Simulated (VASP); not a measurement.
A run of VASP 6.6.1:

File run.py:

```python
from ase import Atoms
from ase.calculators.vasp import Vasp
from ase.dft.bandgap import bandgap

atoms = Atoms(
    ['Ba', 'Zn'],
    cell=[[4.07851334, 0.0, 0.0], [0.0, 4.07851334, 0.0], [0.0, 0.0, 4.07851334]],
    scaled_positions=[[0.0, 0.0, 0.0], [0.5, 0.5, 0.5]],
    pbc=True,
)
calc = Vasp(
    directory='calc',
    xc='pbe',
    pp='PBE',
    setups='minimal',
    prec='Accurate',
    encut=500,
    ediff=1e-07,
    ismear=0,
    sigma=0.05,
    lreal=False,
    lasph=True,
    nelm=100,
    algo='Fast',
    isif=2,
    lwave=False,
    lcharg=False,
    kpts=[7, 7, 7],
    gamma=True,
    nbands=18,
)
atoms.calc = calc

print('energy (eV):', atoms.get_potential_energy())
print('free energy (eV):', atoms.get_potential_energy(force_consistent=True))
print('forces (eV/A):')
print(atoms.get_forces())
print('stress (eV/A^3, Voigt):', atoms.get_stress())
print('Fermi level (eV):', calc.get_fermi_level())
gap, top, bottom = bandgap(calc)
print('band gap (eV):', gap, 'from (spin, k, band)', top, 'to', bottom)
```

Potentials or basis: VASP PAW PBE potentials, release 64 (Ba_sv, Zn).

The run is started by

```bash
$ python run.py
```

Hardware: 1 thread of Intel(R) Xeon(R) 6975P-C (Granite Rapids), on a shared host.

Estimate the wall time of this run.

Run time: 14 s on 1 thread of Intel(R) Xeon(R) 6975P-C (Granite Rapids), with other jobs on the host, peak memory 0.17 GiB. Counts: scf iterations 16, k points 20.
